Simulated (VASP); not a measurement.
# CdPt (P4/mmm) in VASP: single point with PBEsol

Aim: the single point of CdPt with PBEsol.

Program: VASP 6.6.1. These are calculated values, not measurements. Logs are shortened: lines on timing, memory, paths and dates and some standing lists are left out, and cuts for length are marked.

## (1) The cell of the first run

It takes space group P4/mmm (No. 123, tetragonal). Conventional cell: a = 2.943 Å, b = 2.943 Å, c = 3.841 Å, α = 90.00°, β = 90.00°, γ = 90.00°. Cd (site symmetry 4/mmm) has 8 Pt at 2.83 Å and 6 Cd at 2.94 to 3.84 Å within 3.9 Å. Within 3.9 Å of Pt (site symmetry 4/mmm) lie 8 Cd at 2.83 Å and 6 Pt at 2.94 to 3.84 Å.

## (2) Single point, PBEsol

Contents of INCAR:

```
SYSTEM = CdPt
PREC     = Accurate       ! precision mode
ENCUT    = 540            ! plane-wave cutoff, eV
EDIFF    = 1E-6           ! SCF threshold, eV
ISMEAR   = -1             ! smearing method
SIGMA    = 0.1            ! smearing width, eV
LREAL    = .False.        ! projectors in reciprocal space
LASPH    = .True.         ! aspherical terms in the spheres
NELM     = 120            ! most SCF steps
ALGO     = Normal         ! electronic algorithm
ISIF     = 2              ! what is computed and relaxed
LWAVE    = .False.        ! write WAVECAR
LCHARG   = .False.        ! write CHGCAR
GGA      = PS             ! functional
NBANDS   = 26             ! bands
GGA_COMPAT= .False.
```

Contents of KPOINTS:

```
regular mesh
0
Gamma
  14 14 10
  0 0 0
```

Contents of POSCAR:

```
CdPt
1.0
    2.9429824622      0.0000000000      0.0000000000
    0.0000000000      2.9429824622      0.0000000000
    0.0000000000      0.0000000000      3.8405305072
Cd Pt
1 1
Direct
    0.0000000000      0.0000000000      0.0000000000
    0.5000000000      0.5000000000      0.5000000000
```

Potentials or basis: VASP PAW PBE potentials, release 64 (Cd_sv_GW, Pt_sv_GW).

The run is started by

```bash
$ cat potpaw_PBE.64/Cd_sv_GW/POTCAR potpaw_PBE.64/Pt_sv_GW/POTCAR > POTCAR
$ mpirun -np 1 vasp_std > vasp.out
```

OUTCAR:

```text
SYSTEM = CdPt
   PREC = Accurate
   ENCUT = 540
   EDIFF = 1E-6
   ISMEAR = -1
   LREAL = .False.
   LASPH = .True.
   NELM = 120
   ISIF = 2
   GGA = PS

 ion  position               nearest neighbor table
   1  0.000  0.000  0.000-   2 2.83   2 2.83   2 2.83   2 2.83   2 2.83   2 2.83   2 2.83   2 2.83

   2  0.500  0.500  0.500-   1 2.83   1 2.83   1 2.83   1 2.83   1 2.83   1 2.83   1 2.83   1 2.83

  LATTYP: Found a simple tetragonal cell.
 ALAT       =     2.9429824622
 C/A-ratio  =     1.3049790668

  Lattice vectors:

 A1 = (   2.9429824622,   0.0000000000,   0.0000000000)
 A2 = (   0.0000000000,   2.9429824622,   0.0000000000)
 A3 = (   0.0000000000,   0.0000000000,   3.8405305072)

Analysis of symmetry for initial positions (statically):
=====================================================================
 Subroutine PRICEL returns:
 Original cell was already a primitive cell.

 Routine SETGRP: Setting up the symmetry group for a
 simple tetragonal supercell.

 Subroutine GETGRP returns: Found 16 space group operations
 (whereof 16 operations were pure point group operations)
 out of a pool of 16 trial point group operations.

The static configuration has the point symmetry D_4h.

Analysis of symmetry for dynamics (positions and initial velocities):
=====================================================================
 Subroutine PRICEL returns:
 Original cell was already a primitive cell.

 Routine SETGRP: Setting up the symmetry group for a
 simple tetragonal supercell.

 Subroutine GETGRP returns: Found 16 space group operations
 (whereof 16 operations were pure point group operations)
 out of a pool of 16 trial point group operations.

The dynamic configuration has the point symmetry D_4h.

 Subroutine INISYM returns: Found 16 space group operations
 (whereof 16 operations are pure point group operations),
 and found     1 'primitive' translations

----------------------------------------------------------------------------------------

                                     Primitive cell

  volume of cell :      33.2634

  direct lattice vectors                    reciprocal lattice vectors
     2.942982462  0.000000000  0.000000000     0.339791355  0.000000000  0.000000000
     0.000000000  2.942982462  0.000000000     0.000000000  0.339791355  0.000000000
     0.000000000  0.000000000  3.840530507     0.000000000  0.000000000  0.260380694

  length of vectors
     2.942982462  2.942982462  3.840530507     0.339791355  0.339791355  0.260380694

  position of ions in fractional coordinates (direct lattice)
     0.000000000  0.000000000  0.000000000
     0.500000000  0.500000000  0.500000000

  ion indices of the primitive-cell ions
   primitive index   ion index
                 1           1
                 2           2

----------------------------------------------------------------------------------------

 KPOINTS: regular mesh

Automatic generation of k-mesh.
 Grid dimensions read from file:
 generate k-points for:   14   14   10

 Generating k-lattice:

  Cartesian coordinates                     Fractional coordinates (reciprocal lattice)
     0.024270811  0.000000000  0.000000000     0.071428571  0.000000000  0.000000000
     0.000000000  0.024270811  0.000000000     0.000000000  0.071428571  0.000000000
     0.000000000  0.000000000  0.026038069     0.000000000  0.000000000  0.100000000

  Length of vectors
     0.024270811  0.024270811  0.026038069

  Shift w.r.t. Gamma in fractional coordinates (k-lattice)
     0.000000000  0.000000000  0.000000000

 Subroutine IBZKPT returns following result:
 ===========================================

 Found    216 irreducible k-points:

 Following reciprocal coordinates:
            Coordinates               Weight
  0.000000  0.000000  0.000000      1.000000
  0.071429  0.000000  0.000000      4.000000
  0.142857  0.000000  0.000000      4.000000
  0.214286  0.000000  0.000000      4.000000
  0.285714  0.000000  0.000000      4.000000
  0.357143  0.000000  0.000000      4.000000
[... 16 lines left out ...]
  0.285714  0.214286  0.000000      8.000000
  0.357143  0.214286  0.000000      8.000000
 [... further k-points ...]
   k-points           NKPTS =    216   k-points in BZ     NKDIM =    216   number of bands    NBANDS=     26
   number of dos      NEDOS =    301   number of ions     NIONS =      2
   total plane-waves  NPLWV =  17280
   dimension x,y,z NGX =    24 NGY =   24 NGZ =   30
   dimension x,y,z NGXF=    48 NGYF=   48 NGZF=   60
   ions per type =               1   1
   NGX,Y,Z   is equivalent  to a cutoff of  13.56, 13.56, 12.99 a.u.
   NGXF,Y,Z  is equivalent  to a cutoff of  27.11, 27.11, 25.97 a.u.
 SYSTEM =  CdPt
   PREC   = accura    normal or accurate (medium, high low for compatibility)
   ISTART =      0    job   : 0-new  1-cont  2-samecut
   ICHARG =      2    charge: 1-file 2-atom 10-const
   ISPIN  =      1    spin polarized calculation?
   LNONCOLLINEAR =      F non collinear calculations
   LSORBIT =      F    spin-orbit coupling
   LASPH  =      T    aspherical Exc in radial PAW
   ENCUT  =  540.0 eV  39.69 Ry    6.30 a.u.   5.58  5.58  7.28*2*pi/ulx,y,z
   NELM   =    120;   NELMIN=  2; NELMDL= -5     # of ELM steps
   EDIFF  = 0.1E-05   stopping-criterion for ELM
   LREAL  =      F    real-space projection
   EDIFFG = 0.1E-04   stopping-criterion for IOM
   NSW    =      0    number of steps for IOM
   IBRION =     -1    ionic relax: 0-MD 1-quasi-New 2-CG
   NFREE  =      0    steps in history (QN), initial steepest desc. (CG)
   ISIF   =      2    stress and relaxation
   ISYM   =      2    0-nonsym 1-usesym 2-fastsym
   POTIM  = 0.5000    time-step for ionic-motion
   TEBEG  =    0.0;   TEEND  =   0.0 temperature during run
   PSTRESS=    0.0 pullay stress
   NELECT =      38.0000    total number of electrons
   NUPDOWN=      -1.0000    fix difference up-down
   EMIN   =  10.00;   EMAX   =-10.00  energy-range for DOS
   EFERMI =   0.00;   METHOD = LEGACY
   ISMEAR =    -1;   SIGMA  =   0.10  broadening in eV -4-tet -1-fermi 0-gaus
   EFERMI_NEDOS =   21; number of points for ismear=-14 and -15
   IALGO  =     38    algorithm
   IMIX   =      4    mixing-type and parameters
     AMIX     =   0.40;   BMIX     =  1.00
     AMIX_MAG =   1.60;   BMIX_MAG =  1.00
  volume/ion in A,a.u.               =      16.63       112.24
  Fermi-wavevector in a.u.,A,eV,Ry     =   1.711383  3.234045 39.849168  2.928831
  Thomas-Fermi vector in A             =   2.789507
   LORBIT       =      0    0 simple, 1 ext, 2 COOP (PROOUT), +10 PAW based schemes
   GGA     = PS    functional components
   LHFCALC =     F    Hartree Fock is set to
   AEXX    =    0.0000 exact exchange contribution
   IVDW    =     0    specifies the selected vdW correction
   LEPSILON=     F    determine dielectric tensor
   LRPA    =     F    only Hartree local field effects (RPA)
 non-spin polarized calculation
  energy-cutoff  :      540.00
  volume of cell :       33.26
 maximum number of plane-waves:       964
 NGX is ok and might be reduce to    24
   NGX = 11   NGY = 11   NGZ = 15

 number of electron      38.0000009 magnetization

 Free energy of the ion-electron system (eV)
  ---------------------------------------------------
  ext. energy  EPLUGINS =         0.00000000
  ---------------------------------------------------
  free energy    TOTEN  =        -8.88045883 eV

  energy without entropy =       -8.86267968  energy(sigma->0) =       -8.87156925

 E-fermi :   8.7064     XC(G=0): -13.3079

 val. band max:        8.6703037540   @ k =   0.5000   0.4286   0.0000
 cond. band min:       8.7136512978   @ k =   0.0714   0.0000   0.2000
 fundamental gap:      0.0433475439
 Fermi energy:         8.7063679538

 k-point     1 :       0.0000    0.0000    0.0000
  band No.  band energies     occupation
      1     -93.6016      2.00000
      2     -89.3448      2.00000
      3     -54.6867      2.00000
      4     -54.6867      2.00000
      5     -54.6472      2.00000
      6     -43.5038      2.00000
[... 18 lines left out ...]
     25      24.5193      0.00000
     26      24.9300      0.00000

 k-point     2 :       0.0714    0.0000    0.0000
  band No.  band energies     occupation
      1     -93.6016      2.00000
      2     -89.3450      2.00000
      3     -54.6893      2.00000
      4     -54.6869      2.00000
      5     -54.6474      2.00000
      6     -43.5038      2.00000
[... 18 lines left out ...]
     25      24.5472      0.00000
     26      25.4509      0.00000

 k-point     3 :       0.1429    0.0000    0.0000
  band No.  band energies     occupation
      1     -93.6012      2.00000
      2     -89.3444      2.00000
      3     -54.6952      2.00000
      4     -54.6865      2.00000
      5     -54.6469      2.00000
      6     -43.5024      2.00000
[... 18 lines left out ...]
     25      23.9314      0.00000
     26      25.9063      0.00000

 k-point     4 :       0.2143    0.0000    0.0000
  band No.  band energies     occupation
      1     -93.6007      2.00000
      2     -89.3432      2.00000
      3     -54.7034      2.00000
      4     -54.6859      2.00000
      5     -54.6457      2.00000
      6     -43.4999      2.00000
[... 18 lines left out ...]
     25      23.8760      0.00000
     26      25.4532      0.00000

 k-point     5 :       0.2857    0.0000    0.0000
  band No.  band energies     occupation
      1     -93.6001      2.00000
      2     -89.3422      2.00000
      3     -54.7127      2.00000
      4     -54.6852      2.00000
      5     -54.6449      2.00000
      6     -43.4977      2.00000
[... 18 lines left out ...]
     25      23.1859      0.00000
     26      25.0707      0.00000

 k-point     6 :       0.3571    0.0000    0.0000
  band No.  band energies     occupation
      1     -93.5996      2.00000
      2     -89.3415      2.00000
      3     -54.7215      2.00000
      4     -54.6845      2.00000
      5     -54.6443      2.00000
      6     -43.5179      2.00000
[... 427 lines left out ...]
 k-point    21 :       0.5000    0.1429    0.0000
  band No.  band energies     occupation
      1     -93.5986      2.00000
      2     -89.3397      2.00000
      3     -54.7292      2.00000
      4     -54.6918      2.00000
      5     -54.6428      2.00000
      6     -43.5400      2.00000
[... 18 lines left out ...]
     25      20.9617      0.00000
     26      21.8285      0.00000

 k-point    22 :       0.2143    0.2143    0.0000
  band No.  band energies     occupation
      1     -93.5997      2.00000
      2     -89.3416      2.00000
      3     -54.7025      2.00000
      4     -54.7023      2.00000
      5     -54.6445      2.00000
      6     -43.4960      2.00000
[... 18 lines left out ...]
     25      24.4701      0.00000
     26      24.4842      0.00000

 k-point    23 :       0.2857    0.2143    0.0000
  band No.  band energies     occupation
      1     -93.5992      2.00000
      2     -89.3406      2.00000
      3     -54.7119      2.00000
      4     -54.7017      2.00000
      5     -54.6436      2.00000
      6     -43.4935      2.00000
[... 18 lines left out ...]
     25      23.1530      0.00000
     26      23.5134      0.00000

 k-point    24 :       0.3571    0.2143    0.0000
  band No.  band energies     occupation
      1     -93.5986      2.00000
      2     -89.3395      2.00000
      3     -54.7202      2.00000
      4     -54.7010      2.00000
      5     -54.6427      2.00000
      6     -43.5130      2.00000
[... 18 lines left out ...]
     25      21.7257      0.00000
     26      22.2045      0.00000

 [... further k-points ...]
[... 5 lines left out ...]
  --------------------------------------------------------------------------------------
  -------------------------------------------------------------------------------------
  Total       -0.5002597     -0.5002597     -0.5082334      0.0000000     -0.0000000      0.0000000
  in kB      -24.0957005    -24.0957005    -24.4797635      0.0000000     -0.0000000      0.0000000
  external PRESSURE =     -24.2237215 kB  Pullay stress =       0.0000000 kB

 VOLUME and BASIS-vectors are now :
 -----------------------------------------------------------------------------
  energy-cutoff  :      540.00
  volume of cell :       33.26
      direct lattice vectors                 reciprocal lattice vectors
     2.942982462  0.000000000  0.000000000     0.339791355  0.000000000  0.000000000
     0.000000000  2.942982462  0.000000000     0.000000000  0.339791355  0.000000000
     0.000000000  0.000000000  3.840530507     0.000000000  0.000000000  0.260380694

 POSITION                                       TOTAL-FORCE (eV/Angst)
 -----------------------------------------------------------------------------------
      0.00000      0.00000      0.00000         0.000000      0.000000      0.000000
      1.47149      1.47149      1.92027         0.000000      0.000000      0.000000
 -----------------------------------------------------------------------------------
    total drift:                                0.000000      0.000000     -0.000000

  FREE ENERGIE OF THE ION-ELECTRON SYSTEM (eV)
  ---------------------------------------------------
  free  energy   TOTEN  =        -8.8804588280 eV

  energy  without entropy=       -8.8626796772  energy(sigma->0) =       -8.87156925
```

Run time: 5.6 min. Hardware: 1 thread of AMD EPYC 7R43 (Zen 3), shared host; peak memory 0.3 GiB.

Results:

| Item | Value |
| --- | --- |
| Free energy | -8.8805 eV |
| Pressure | -2.4 GPa |
| Band gap on the k mesh | zero (bands 19 and 20 overlap by 5.67 eV) |

Caveat: the PAW data sets were made with another functional, which shifts forces and pressure a little; spin-orbit coupling is left out, which moves the levels of the heavy elements.
